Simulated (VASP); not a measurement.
# ZnPt (P4/mmm) in VASP: further runs, part 2 of 2

VASP 6.6.1. The steps go on from the part before.

## 3. Single point, r2SCAN (14.99 Å³/atom)

This run uses another cell than the first one, of 14.99 Å³/atom.

The input, POSCAR:

```
ZnPt
1.0
    2.9011625799      0.0000000000      0.0000000000
    0.0000000000      2.9011625799      0.0000000000
    0.0000000000      0.0000000000      3.5626575672
Zn Pt
1 1
Direct
    0.5000000000      0.5000000000      0.5000000000
    0.0000000000      0.0000000000      0.0000000000
```

The input, INCAR.step1:

```
PREC = Accurate
ENCUT = 520
ISMEAR = 0
SIGMA = 0.1
LREAL = False
LASPH = True
NELM = 80
NBANDS = 18
GGA = PE
ALGO = Normal
EDIFF = 1E-4
LWAVE = True
LCHARG = False
```

The input, INCAR.step2:

```
PREC = Accurate
ENCUT = 520
EDIFF = 1E-7
ISMEAR = 0
SIGMA = 0.1
LREAL = False
LASPH = True
NELM = 80
ALGO = Normal
ISIF = 2
LWAVE = False
LCHARG = False
METAGGA = R2SCAN
LMIXTAU = True
NBANDS = 18
ISTART = 1
```

The input, KPOINTS:

```
Automatic mesh
0
Gamma
  14 14 12
```

Potentials or basis: VASP PAW PBE potentials, release 64 (Zn, Pt).

Started as:

```sh
cat potpaw_PBE.64/Zn/POTCAR potpaw_PBE.64/Pt/POTCAR > POTCAR
cp INCAR.step1 INCAR
mpirun -np 1 vasp_std > vasp.out
cp INCAR.step2 INCAR
mpirun -np 1 vasp_std > vasp.out
```

OUTCAR:

```text
PREC = Accurate
   ENCUT = 520
   EDIFF = 1E-7
   ISMEAR = 0
   LREAL = False
   LASPH = True
   NELM = 80
   ISIF = 2
   METAGGA = R2SCAN
   ISTART = 1

 ion  position               nearest neighbor table
   1  0.500  0.500  0.500-   2 2.72   2 2.72   2 2.72   2 2.72   2 2.72   2 2.72   2 2.72   2 2.72

   2  0.000  0.000  0.000-   1 2.72   1 2.72   1 2.72   1 2.72   1 2.72   1 2.72   1 2.72   1 2.72

  LATTYP: Found a simple tetragonal cell.
 ALAT       =     2.9011625799
 C/A-ratio  =     1.2280103128

  Lattice vectors:

 A1 = (   2.9011625799,   0.0000000000,   0.0000000000)
 A2 = (   0.0000000000,   2.9011625799,   0.0000000000)
 A3 = (   0.0000000000,   0.0000000000,   3.5626575672)

Analysis of symmetry for initial positions (statically):
=====================================================================
 Subroutine PRICEL returns:
 Original cell was already a primitive cell.

 Routine SETGRP: Setting up the symmetry group for a
 simple tetragonal supercell.

 Subroutine GETGRP returns: Found 16 space group operations
 (whereof 16 operations were pure point group operations)
 out of a pool of 16 trial point group operations.

The static configuration has the point symmetry D_4h.

Analysis of symmetry for dynamics (positions and initial velocities):
=====================================================================
 Subroutine PRICEL returns:
 Original cell was already a primitive cell.

 Routine SETGRP: Setting up the symmetry group for a
 simple tetragonal supercell.

 Subroutine GETGRP returns: Found 16 space group operations
 (whereof 16 operations were pure point group operations)
 out of a pool of 16 trial point group operations.

The dynamic configuration has the point symmetry D_4h.

 Subroutine INISYM returns: Found 16 space group operations
 (whereof 16 operations are pure point group operations),
 and found     1 'primitive' translations

----------------------------------------------------------------------------------------

[... 111 lines left out ...]
     AMIX     =   0.40;   BMIX     =  1.00
     AMIX_MAG =   1.60;   BMIX_MAG =  1.00
  volume/ion in A,a.u.               =      14.99       101.18
  Fermi-wavevector in a.u.,A,eV,Ry     =   1.476532  2.790242 29.662714  2.180148
  Thomas-Fermi vector in A             =   2.591048
   LORBIT       =      0    0 simple, 1 ext, 2 COOP (PROOUT), +10 PAW based schemes
   METAGGA = R2SCAN    functional components
   LHFCALC =     F    Hartree Fock is set to
   AEXX    =    0.0000 exact exchange contribution
   IVDW    =     0    specifies the selected vdW correction
   LEPSILON=     F    determine dielectric tensor
   LRPA    =     F    only Hartree local field effects (RPA)
 non-spin polarized calculation
 Gauss-broadening in eV      SIGMA  =   0.10
  energy-cutoff  :      520.00
  volume of cell :       29.99
 maximum number of plane-waves:       829
 NGX is ok and might be reduce to    24
   NGX = 11   NGY = 11   NGZ = 13

 number of electron      21.9999981 magnetization

 Free energy of the ion-electron system (eV)
  ---------------------------------------------------
  ext. energy  EPLUGINS =         0.00000000
  ---------------------------------------------------
  free energy    TOTEN  =       -61.60896913 eV

  energy without entropy =      -61.60681576  energy(sigma->0) =      -61.60789245

 E-fermi :   6.6933     XC(G=0): -13.6731

 val. band max:        6.6789270892   @ k =   0.2143   0.0000   0.3333
 cond. band min:       6.7041400090   @ k =   0.5000   0.4286   0.0833
 fundamental gap:      0.0252129199
 Fermi energy:         6.6933378562

 k-point     1 :       0.0000    0.0000    0.0000
  band No.  band energies     occupation
      1      -3.6335      2.00000
      2      -1.1166      2.00000
      3      -1.1087      2.00000
      4      -0.4231      2.00000
      5      -0.4231      2.00000
      6      -0.2282      2.00000
[... 481 lines left out ...]
      5      -0.5140      2.00000
      6       0.3554      2.00000
[... 10 lines left out ...]
     17      20.7350      0.00000
     18      21.9729      0.00000

 [... further k-points ...]

------------------------ aborting loop because EDIFF is reached ----------------------------------------

  FORCE on cell =-STRESS in cart. coord.  units (eV):
  Direction    XX          YY          ZZ          XY          YZ          ZX
  --------------------------------------------------------------------------------------
  -------------------------------------------------------------------------------------
  Total       -1.7434149     -1.7434149     -1.6974825      0.0000000      0.0000000      0.0000000
  in kB      -93.1521994    -93.1521994    -90.6979945      0.0000000      0.0000000      0.0000000
  external PRESSURE =     -92.3341311 kB  Pullay stress =       0.0000000 kB

 VOLUME and BASIS-vectors are now :
 -----------------------------------------------------------------------------
  energy-cutoff  :      520.00
  volume of cell :       29.99
      direct lattice vectors                 reciprocal lattice vectors
     2.901162580  0.000000000  0.000000000     0.344689404  0.000000000  0.000000000
     0.000000000  2.901162580  0.000000000     0.000000000  0.344689404  0.000000000
     0.000000000  0.000000000  3.562657567     0.000000000  0.000000000  0.280689340

 POSITION                                       TOTAL-FORCE (eV/Angst)
 -----------------------------------------------------------------------------------
      1.45058      1.45058      1.78133         0.000000      0.000000      0.000000
      0.00000      0.00000      0.00000         0.000000      0.000000      0.000000
 -----------------------------------------------------------------------------------
    total drift:                                0.000000      0.000000     -0.000000

  FREE ENERGIE OF THE ION-ELECTRON SYSTEM (eV)
  ---------------------------------------------------
  free  energy   TOTEN  =       -61.6089691291 eV

  energy  without entropy=      -61.6068157621  energy(sigma->0) =      -61.60789245
```

Run time: 3.9 min. Hardware: 1 thread of AMD EPYC 9R45 (Zen 5), shared host; peak memory 0.23 GiB.

What came out:

```
Free energy            : -61.6090 eV
Pressure               : -9.2 GPa
Band gap on the k mesh : zero (bands 11 and 12 overlap by 4.98 eV)
```

Stress tensor (GPa, compression positive):
```
-9.32  0.00  0.00
 0.00 -9.32  0.00
 0.00  0.00 -9.07
```

Caveat: the cell stands under tension; the PAW data sets were made with another functional, which shifts forces and pressure a little; spin-orbit coupling is left out, which moves the levels of the heavy elements.

## 4. Single point, r2SCAN (15.56 Å³/atom)

The input, POSCAR:

```
ZnPt
1.0
    2.9333761772      0.0000000000      0.0000000000
    0.0000000000      2.9333761772      0.0000000000
    0.0000000000      0.0000000000      3.6163421568
Zn Pt
1 1
Direct
    0.5000000000      0.5000000000      0.5000000000
    0.0000000000      0.0000000000      0.0000000000
```

The input, INCAR.step1:

```
  PREC = Accurate
  ENCUT = 520
  ISMEAR = 0
  SIGMA = 0.1
  LREAL = False
  LASPH = True
  NELM = 80
  NBANDS = 18
  GGA = PE
  ALGO = Normal
  EDIFF = 1E-4
  LWAVE = True
  LCHARG = False
```

The input, INCAR.step2:

```
  PREC = Accurate
  ENCUT = 520
  EDIFF = 1E-6
  ISMEAR = 0
  SIGMA = 0.1
  LREAL = False
  LASPH = True
  NELM = 80
  ALGO = Normal
  ISIF = 2
  LWAVE = False
  LCHARG = True
  METAGGA = R2SCAN
  LMIXTAU = True
  LELF = True
  LVHAR = True
  NBANDS = 18
  ISTART = 1
```

The input, KPOINTS:

```
regular mesh
0
Gamma
  14 14 12
```

Started as:

```sh
cat potpaw_PBE.64/Zn/POTCAR potpaw_PBE.64/Pt/POTCAR > POTCAR
cp INCAR.step1 INCAR
mpirun -np 1 vasp_std > vasp.out
cp INCAR.step2 INCAR
mpirun -np 1 vasp_std > vasp.out
```

Wall time 3.2 min (1 thread of AMD EPYC 9R45 (Zen 5), shared host); peak memory 0.24 GiB.

Results (log left out):

| Item | Value |
| --- | --- |
| Free energy | -61.5250 eV |
| Pressure | -14.2 GPa |
| Band gap on the k mesh | zero (bands 11 and 12 overlap by 4.82 eV) |

Stress tensor (GPa, compression positive):
```
-14.27   0.00   0.00
  0.00 -14.27   0.00
  0.00   0.00 -14.11
```

Levels at points of the mesh, in eV from the Fermi level:
| k point | band 9 | band 10 | band 11 | band 12 | band 13 | band 14 |
| --- | --- | --- | --- | --- | --- | --- |
| (0.00, 0.00, 0.00) | -1.53 | -1.53 | -1.00 | 2.55 | 8.45 | 8.67 |
| (0.50, 0.00, 0.00) | -3.96 | -2.52 | -1.58 | 1.09 | 9.26 | 9.52 |
| (0.50, 0.50, 0.00) | -2.58 | -0.11 | -0.11 | 0.14 | 4.85 | 5.37 |
| (0.00, 0.00, 0.50) | -2.28 | -2.28 | -1.92 | -1.05 | 12.58 | 13.69 |
| (0.50, 0.00, 0.50) | -1.60 | -1.54 | -1.28 | -0.98 | 2.84 | 3.97 |
| (0.50, 0.50, 0.50) | -1.32 | 0.15 | 2.93 | 5.09 | 5.09 | 5.60 |

Caveat: the cell stands under tension; the PAW data sets were made with another functional, which shifts forces and pressure a little; spin-orbit coupling is left out, which moves the levels of the heavy elements.

## 5. Summary

| task | cell | cutoff (eV) | gap on the mesh (eV) | pressure (GPa) |
| --- | --- | --- | --- | --- |
| relaxation of shape and atoms at fixed volume | relaxed from a = 2.937, b = 2.937, c = 3.607 Å, 2 atoms | 600 | none | -14.2 |
| single point | a = 2.901, b = 2.901, c = 3.563 Å, 2 atoms | 520 | none | -9.2 |
| single point | a = 2.933, b = 2.933, c = 3.616 Å, 2 atoms | 520 | none | -14.2 |

Alike in all rows: level r2SCAN; potentials or basis VASP PAW PBE potentials, release 64 (Zn, Pt); no spin polarisation; k mesh 14 × 14 × 12; smearing gaussian 0.1 eV.

Caveats: the PAW data sets were made with another functional, which shifts forces and pressure a little; spin-orbit coupling is left out, which moves the levels of the heavy elements; the cell stands under tension (at least some runs).

Total energies depend on the potentials used, so only differences within one code and one set of settings carry meaning.

The gap in the log of VASP goes by the Fermi energy; the results here count the filled bands.